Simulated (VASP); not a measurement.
# A VASP study of Mn2SeS (TPSS + D3): structure first, properties next, part 2 of 4

Wanted: the relaxed cell of Mn2SeS and its properties. The cell is invented: it takes the structure of COD entry 1010117, MnSe (space group 216 there), with some of its atoms replaced by other elements, volume scaled by an estimate. It may not be a known or stable phase.

VASP 6.6.1; TPSS with D3, spin-polarised from an antiferromagnetic start; plane waves and PAW (Se, Mn_pv, S); invented cell.

Still holding for the runs below: The magnetic state follows from one typed start and may not be the lowest.

So far, gap on the k-mesh (eV): step 2 (rough relaxation of the start cell) 0.622. The relaxed cell has a = 3.979, c = 18.858 Å (conventional setting).

## (3) Relaxing cell and atoms (TPSS + D3)

Properties are meant for the cell that this level of theory prefers, so cell and atoms are relaxed first (ISIF = 3) until forces and stress are small; EDIFFG sets the threshold.

Contents of INCAR:

```
SYSTEM = Mn2SeS
PREC = Accurate
ENCUT = 400
EDIFF = 1E-06
NELM = 100
ISMEAR = 0
SIGMA = 0.05
LREAL = .FALSE.
ALGO = Normal
METAGGA = TPSS
IVDW = 11
LASPH = .TRUE.
NBANDS = 27
ISPIN = 2
MAGMOM = 0 4 -4 0
LMAXMIX = 4
LORBIT = 11
LWAVE = .FALSE.
LCHARG = .FALSE.
KPAR = 2
IBRION = 2
NSW = 60
ISIF = 3
EDIFFG = -0.01
```

Contents of POSCAR:

```
Mn2SeS
1.0
    1.9893146861      1.1485311729      6.2859375404
   -1.9893146861      1.1485311729      6.2859375404
    0.0000000000     -2.2970623459      6.2859375404
Se Mn S
1 2 1
Direct
    0.6226934369      0.6226934369      0.6226934369
    0.4939552061      0.4939552061      0.4939552061
    0.0059877397      0.0059877397      0.0059877397
    0.1273636173      0.1273636173      0.1273636173
```

Contents of KPOINTS:

```
Automatic mesh
0
Gamma
6 6 6
0 0 0
```

Potentials, in the order of the species: Se, Mn_pv and S (PBE family, release 64).

On the command line:

```
mpirun -np 2 vasp_std
```

What it wrote:

```text
[banner, memory and clock lines left out]
running    2 mpi-ranks, on    1 nodes
 distrk:  each k-point on    1 cores,    2 groups
 distr:  one band on    1 cores,    1 groups

 POSCAR found type information on POSCAR SeMnS
 POSCAR found :  3 types and       4 ions
 [... a notice as in an earlier step ...]

 LDA part: xc-table for (None), standard interpolation
 POSCAR, INCAR and KPOINTS ok, starting setup
 FFT: planning ... GRIDC
 FFT: planning ... GRID_SOFT
 FFT: planning ... GRID
 WAVECAR not read
 entering main loop
       N       E                     dE             d eps       ncg     rms          rms(c)
DAV:   1     0.295502788017E+03    0.29550E+03   -0.18095E+04  4518   0.127E+03
DAV:   2    -0.194712953661E+02   -0.31497E+03   -0.30457E+03  3491   0.379E+02
DAV:   3    -0.451342544430E+02   -0.25663E+02   -0.25210E+02  4690   0.131E+02
DAV:   4    -0.460074126500E+02   -0.87316E+00   -0.86827E+00  4818   0.186E+01
DAV:   5    -0.460428597526E+02   -0.35447E-01   -0.35395E-01  5632   0.469E+00    0.154E+01
DAV:   6    -0.531350660016E+02   -0.70922E+01   -0.12161E+02  3462   0.117E+02    0.122E+01
DAV:   7    -0.560521727269E+02   -0.29171E+01   -0.63581E+00  3522   0.250E+01    0.746E+00
DAV:   8    -0.560159503273E+02    0.36222E-01   -0.40670E-01  4159   0.618E+00    0.383E+00
DAV:   9    -0.560169049373E+02   -0.95461E-03   -0.24185E-01  3895   0.420E+00    0.207E+00
DAV:  10    -0.560231858456E+02   -0.62809E-02   -0.44712E-02  3843   0.206E+00    0.762E-01
DAV:  11    -0.560221585534E+02    0.10273E-02   -0.83472E-03  3657   0.776E-01    0.344E-01
DAV:  12    -0.560227602332E+02   -0.60168E-03   -0.37491E-03  3684   0.493E-01    0.804E-02
DAV:  13    -0.560228878086E+02   -0.12758E-03   -0.20140E-04  3917   0.127E-01    0.460E-02
DAV:  14    -0.560229265743E+02   -0.38766E-04   -0.44404E-05  3674   0.414E-02    0.234E-02
DAV:  15    -0.560229676556E+02   -0.41081E-04   -0.50058E-05  3570   0.433E-02    0.112E-02
DAV:  16    -0.560229730728E+02   -0.54172E-05   -0.52844E-06  3523   0.190E-02    0.432E-03
DAV:  17    -0.560229743496E+02   -0.12769E-05   -0.15054E-06  2829   0.867E-03    0.259E-03
DAV:  18    -0.560229749482E+02   -0.59853E-06   -0.16583E-06  3018   0.728E-03
   1 F= -.57570007E+02 E0= -.57570007E+02  d E =-.575700E+02  mag=    -0.0000
 curvature:   0.00 expect dE= 0.000E+00 dE for cont linesearch  0.000E+00
 trial: gam= 0.00000 g(F)=  0.219E-04 g(S)=  0.301E-02 ort = 0.000E+00 (trialstep = 0.100E+01)
 search vector abs. value=  0.303E-02
 bond charge predicted
       N       E                     dE             d eps       ncg     rms          rms(c)
DAV:   1    -0.560606355838E+02   -0.37661E-01   -0.89318E-01  3650   0.111E+01    0.205E+00
DAV:   2    -0.560156604857E+02    0.44975E-01   -0.25832E-01  3675   0.680E+00    0.178E+00
DAV:   3    -0.560141464283E+02    0.15141E-02   -0.13791E-02  3624   0.153E+00    0.374E-01
DAV:   4    -0.560130739986E+02    0.10724E-02   -0.62157E-03  3969   0.497E-01    0.223E-01
DAV:   5    -0.560127872604E+02    0.28674E-03   -0.13942E-03  3806   0.382E-01    0.145E-01
DAV:   6    -0.560127905894E+02   -0.33291E-05   -0.25233E-04  3919   0.139E-01    0.793E-02
DAV:   7    -0.560127934166E+02   -0.28272E-05   -0.11926E-04  4073   0.114E-01    0.313E-02
DAV:   8    -0.560127958562E+02   -0.24395E-05   -0.25265E-05  3852   0.460E-02    0.879E-03
DAV:   9    -0.560127978014E+02   -0.19453E-05   -0.18975E-06  2620   0.120E-02    0.537E-03
DAV:  10    -0.560127974615E+02    0.33996E-06   -0.40699E-07  1863   0.486E-03
   2 F= -.57571175E+02 E0= -.57571175E+02  d E =-.116862E-02  mag=    -0.0000
[... from here on, the cycles between the ionic steps are left out ...]
   3 F= -.57571243E+02 E0= -.57571243E+02  d E =-.123626E-02  mag=    -0.0000
   4 F= -.57571454E+02 E0= -.57571454E+02  d E =-.211508E-03  mag=    -0.0000
   5 F= -.57571797E+02 E0= -.57571797E+02  d E =-.554318E-03  mag=    -0.0000
   6 F= -.57571932E+02 E0= -.57571932E+02  d E =-.134609E-03  mag=    -0.0000
   7 F= -.57571971E+02 E0= -.57571971E+02  d E =-.174313E-03  mag=    -0.0000
   8 F= -.57571972E+02 E0= -.57571972E+02  d E =-.174653E-03  mag=    -0.0000
   9 F= -.57571970E+02 E0= -.57571970E+02  d E =-.172999E-03  mag=    -0.0000
  10 F= -.57571971E+02 E0= -.57571971E+02  d E =-.173483E-03  mag=    -0.0000
  11 F= -.57571989E+02 E0= -.57571989E+02  d E =-.188732E-04  mag=    -0.0000
  12 F= -.57571992E+02 E0= -.57571992E+02  d E =-.212832E-04  mag=    -0.0000
  13 F= -.57571992E+02 E0= -.57571992E+02  d E =-.216377E-04  mag=    -0.0000
  14 F= -.57571991E+02 E0= -.57571991E+02  d E =-.200512E-04  mag=    -0.0000
  15 F= -.57571997E+02 E0= -.57571997E+02  d E =-.646300E-05  mag=    -0.0000
  16 F= -.57571989E+02 E0= -.57571989E+02  d E =0.156100E-05  mag=    -0.0000
  17 F= -.57571987E+02 E0= -.57571987E+02  d E =0.374615E-05  mag=    -0.0000
  18 F= -.57571993E+02 E0= -.57571993E+02  d E =-.272816E-05  mag=    -0.0000
  19 F= -.57571995E+02 E0= -.57571995E+02  d E =-.450207E-05  mag=    -0.0000
 curvature:  -4.00 expect dE=-0.514E-04 dE for cont linesearch -0.906E-06
 trial: gam= 0.73023 g(F)=  0.750E-05 g(S)=  0.536E-05 ort = 0.191E-05 (trialstep = 0.730E+00)
 search vector abs. value=  0.242E-04
 bond charge predicted
       N       E                     dE             d eps       ncg     rms          rms(c)
DAV:   1    -0.560160631109E+02   -0.28621E-03   -0.19188E-03  4457   0.879E-01    0.486E-02
DAV:   2    -0.560161028718E+02   -0.39761E-04   -0.43312E-04  3732   0.193E-01    0.313E-02
DAV:   3    -0.560161023209E+02    0.55096E-06   -0.25732E-05  3934   0.552E-02    0.126E-02
DAV:   4    -0.560161007197E+02    0.16012E-05   -0.33381E-06  3114   0.188E-02    0.773E-03
DAV:   5    -0.560160992951E+02    0.14245E-05   -0.17042E-06  1974   0.135E-02    0.541E-03
DAV:   6    -0.560160988179E+02    0.47723E-06   -0.46340E-07  1737   0.671E-03
  20 F= -.57572005E+02 E0= -.57572005E+02  d E =-.978943E-05  mag=    -0.0000
 trial-energy change:   -0.000010  1 .order   -0.000009   -0.000010   -0.000007
 step:   2.1873(harm=  2.1873)  dis= 0.00168  next Energy=   -57.572011 (dE=-0.156E-04)
 reached required accuracy - stopping structural energy minimisation
```

Wall time 48 min (2 MPI ranks of Intel Xeon 6975P-C (Granite Rapids), shared host); peak memory 1.1 GiB.

OUTCAR, selected parts (step 3):

```text
  LATTYP: Found a trigonal (rhomboedric) cell.
 ALAT       =     6.6924963606
 COS(alpha) =     0.8232901794

The static configuration has the point symmetry C_3v.

 Found     32 irreducible k-points:

   k-points           NKPTS =     32   k-points in BZ     NKDIM =     32   number of bands    NBANDS=     27

   dimension x,y,z NGX =    48 NGY =   48 NGZ =   48
   dimension x,y,z NGXF=    96 NGYF=   96 NGZF=   96

   ENCUT  =  400.0 eV  29.40 Ry    5.42 a.u.  10.91 10.91 10.91*2*pi/ulx,y,z

   NELECT =      38.0000    total number of electrons

 Edisp (eV)   -1.55622

 E-fermi :   4.8159

 spin component 1
 k-point     1 :       0.0000    0.0000    0.0000
  band No.  band energies     occupation
    ...
     15       2.2441      1.00000
     16       2.2441      1.00000
     17       3.3840      1.00000
     18       4.2661      1.00000
     19       4.2661      1.00000
     20       5.9305      0.00000
     21       5.9305      0.00000
     22       6.1429      0.00000
     23       7.3404      0.00000
     24       7.5501      0.00000
    ...

 k-point     2 :       0.1667    0.0000    0.0000
  band No.  band energies     occupation
    ...
     15       2.0110      1.00000
     16       2.2118      1.00000
     17       3.1537      1.00000
     18       3.5806      1.00000
     19       3.9401      1.00000
     20       5.7333      0.00000
     21       5.9592      0.00000
     22       6.7138      0.00000
     23       6.9941      0.00000
     24       7.2704      0.00000
    ...

 k-point     3 :       0.3333   -0.0000   -0.0000
  band No.  band energies     occupation
    ...
     15       1.8840      1.00000
     16       2.1044      1.00000
     17       2.3795      1.00000
     18       3.0477      1.00000
     19       3.3800      1.00000
     20       5.5792      0.00000
     21       6.0157      0.00000
     22       6.2498      0.00000
     23       6.6119      0.00000
     24       6.8028      0.00000
    ...

 k-point     4 :       0.5000    0.0000    0.0000
  band No.  band energies     occupation
    ...
     15       1.8911      1.00000
     16       2.0084      1.00000
     17       2.0154      1.00000
     18       2.8168      1.00000
     19       3.1245      1.00000
     20       5.6208      0.00000
     21       6.0170      0.00000
     22       6.1142      0.00000
     23       6.1935      0.00000
     24       6.5309      0.00000
    ...

 Edisp (eV)   -1.55591

  Total       0.01085     0.01085    -0.00783     0.00000     0.00000     0.00000
  in kB       0.20344     0.20344    -0.14686     0.00000     0.00000     0.00000
  external pressure =        0.09 kB  Pullay stress =        0.00 kB

  energy-cutoff  :      400.00
  volume of cell :       85.44
      direct lattice vectors                 reciprocal lattice vectors
     1.990761845  1.149366690  6.223612200     0.251160128  0.145007392  0.053559464
    -1.990761845  1.149366690  6.223612200    -0.251160128  0.145007392  0.053559464
     0.000000000 -2.298733380  6.223612200     0.000000000 -0.290014785  0.053559464

 POSITION                                       TOTAL-FORCE (eV/Angst)
 -----------------------------------------------------------------------------------
      0.00000     -0.00000     11.63202        -0.000000      0.000000     -0.000876
      0.00000     -0.00000      9.21095        -0.000000      0.000000     -0.003540
      0.00000     -0.00000      0.10768        -0.000000      0.000000     -0.001161
      0.00000     -0.00000      2.38789         0.000000     -0.000000      0.005578
 -----------------------------------------------------------------------------------
    total drift:                               -0.000000      0.000018     -0.002060

  FREE ENERGIE OF THE ION-ELECTRON SYSTEM (eV)
  ---------------------------------------------------
  free  energy   TOTEN  =       -57.5720049413 eV

  energy  without entropy=      -57.5720049413  energy(sigma->0) =      -57.57200494

 total charge
# of ion       s       p       d       tot
------------------------------------------
    1        1.423   2.492   0.040   3.956
    2        0.259   6.223   5.002  11.485
    3        0.269   6.230   5.004  11.503
    4        1.305   2.476   0.000   3.781
--------------------------------------------------
tot          3.257  17.422  10.047  30.725

 magnetization (x)
# of ion       s       p       d       tot
------------------------------------------
    1       -0.005  -0.026  -0.011  -0.042
    2        0.023   0.050   4.032   4.104
    3       -0.024  -0.051  -4.018  -4.092
    4        0.006   0.023   0.000   0.029
--------------------------------------------------
tot         -0.000  -0.004   0.003  -0.001

[... 2 parts as in an earlier step ...]

[... 11 further parts left out ...]
```

CONTCAR:

```
Mn2SeS
   1.00000000000000
     1.9907618451999651    1.1493666901713477    6.2236121996906899
    -1.9907618451999651    1.1493666901713477    6.2236121996906899
     0.0000000000000000   -2.2987333804417740    6.2236121996905087
  Se              Mn              S
     1     2     1
Direct
     0.6230048756833547    0.6230048756833547    0.6230048756833547
     0.4933337482504444    0.4933337482504444    0.4933337482504444
     0.0057673158083006    0.0057673158083006    0.0057673158083006
     0.1278940602578932    0.1278940602578932    0.1278940602578932
```

Step by step:

| step | energy less that of the first step (eV) | largest force (eV/Å) | pressure (GPa) | volume (Å³) |
| --- | --- | --- | --- | --- |
| 1 | 0.0000 | 0.0174 | -0.47 | 86.17 |
| 2 | -0.0012 | 0.0511 | 0.13 | 85.39 |
| 3 | -0.0012 | 0.0382 | 0.03 | 85.54 |
| 4 | -0.0014 | 0.0292 | 0.05 | 85.51 |
| 5 | -0.0018 | 0.0272 | 0.09 | 85.42 |
| 6 | -0.0019 | 0.0139 | 0.02 | 85.48 |
| 7 | -0.0020 | 0.0193 | -0.03 | 85.53 |
| 8 | -0.0020 | 0.0192 | -0.03 | 85.53 |
| 9 | -0.0020 | 0.0197 | -0.05 | 85.54 |
| 10 | -0.0020 | 0.0194 | -0.05 | 85.54 |
| 11 | -0.0020 | 0.0109 | 0.02 | 85.49 |
| 12 | -0.0020 | 0.0111 | 0.01 | 85.50 |
| 13 | -0.0020 | 0.0121 | -0.03 | 85.50 |
| 14 | -0.0020 | 0.0118 | -0.01 | 85.50 |
| 15 | -0.0020 | 0.0133 | -0.02 | 85.48 |
| 16 | -0.0020 | 0.0112 | 0.01 | 85.45 |
| 17 | -0.0020 | 0.0132 | 0.06 | 85.37 |
| 18 | -0.0020 | 0.0120 | 0.04 | 85.39 |
| 19 | -0.0020 | 0.0105 | 0.02 | 85.43 |
| 20 | -0.0020 | 0.0056 | 0.01 | 85.44 |

| conventional cell, symmetrised | before | after | change |
| --- | --- | --- | --- |
| a (Å) | 3.979 | 3.982 | +0.1 % |
| b (Å) | 3.979 | 3.982 | +0.1 % |
| c (Å) | 18.858 | 18.671 | -1.0 % |
| volume (Å³/atom) | 21.54 | 21.36 | -0.8 % |

The atoms that moved most (Å, as changes of fractional coordinates times the final cell):

| atom | dx | dy | dz | length |
| --- | --- | --- | --- | --- |
| Mn2 | 0.000 | 0.000 | -0.012 | 0.012 |
| S4 | 0.000 | 0.000 | 0.010 | 0.010 |
| Se1 | 0.000 | 0.000 | 0.006 | 0.006 |

The relaxed structure:

```
Se Mn S
1.0
     1.99076    1.14937    6.22361
    -1.99076    1.14937    6.22361
     0.00000   -2.29873    6.22361
Se Mn S
1 2 1
Cartesian
  0.0000 0.0000 11.6320
  0.0000 0.0000 9.2110
  0.0000 0.0000 0.1077
  0.0000 0.0000 2.3879
```

This step gave:

```
irreducible k-points            : 32
free energy (TOTEN)             : -57.5720 eV
Fermi energy                    : 4.816 eV
pressure                        : 0.008667 GPa
conduction bottom at k          : -0.3333, 0.3333, 0
SCF cycles over all ionic steps : 127
gap on the k-mesh               : 0.4802 eV
least direct gap on the k-mesh  : 1.327 eV
```

It ends with a largest force of 0.006 eV/Å and a pressure of 0.01 GPa.

[end of part 2 of 4]

[Lines on the potential files, build, host, timing and source positions are cut from VASP's logs without a mark.]

[Logs are printed without paths, hosts, clocks, repeated set-up lines and the standing remarks that a program may print on its own settings, such as how far it seeks lower states.]

[Hosts, paths, dates, database ids (printed as entryN), source tags and the programs' standing remarks are cut or masked in the printed files.]

[A measured line is paired with the nearest computed mode of its activity, which favours agreement.]

[In band tables of VASP the shares of atoms and orbitals are scaled to a sum of 1 inside the atoms' spheres.]
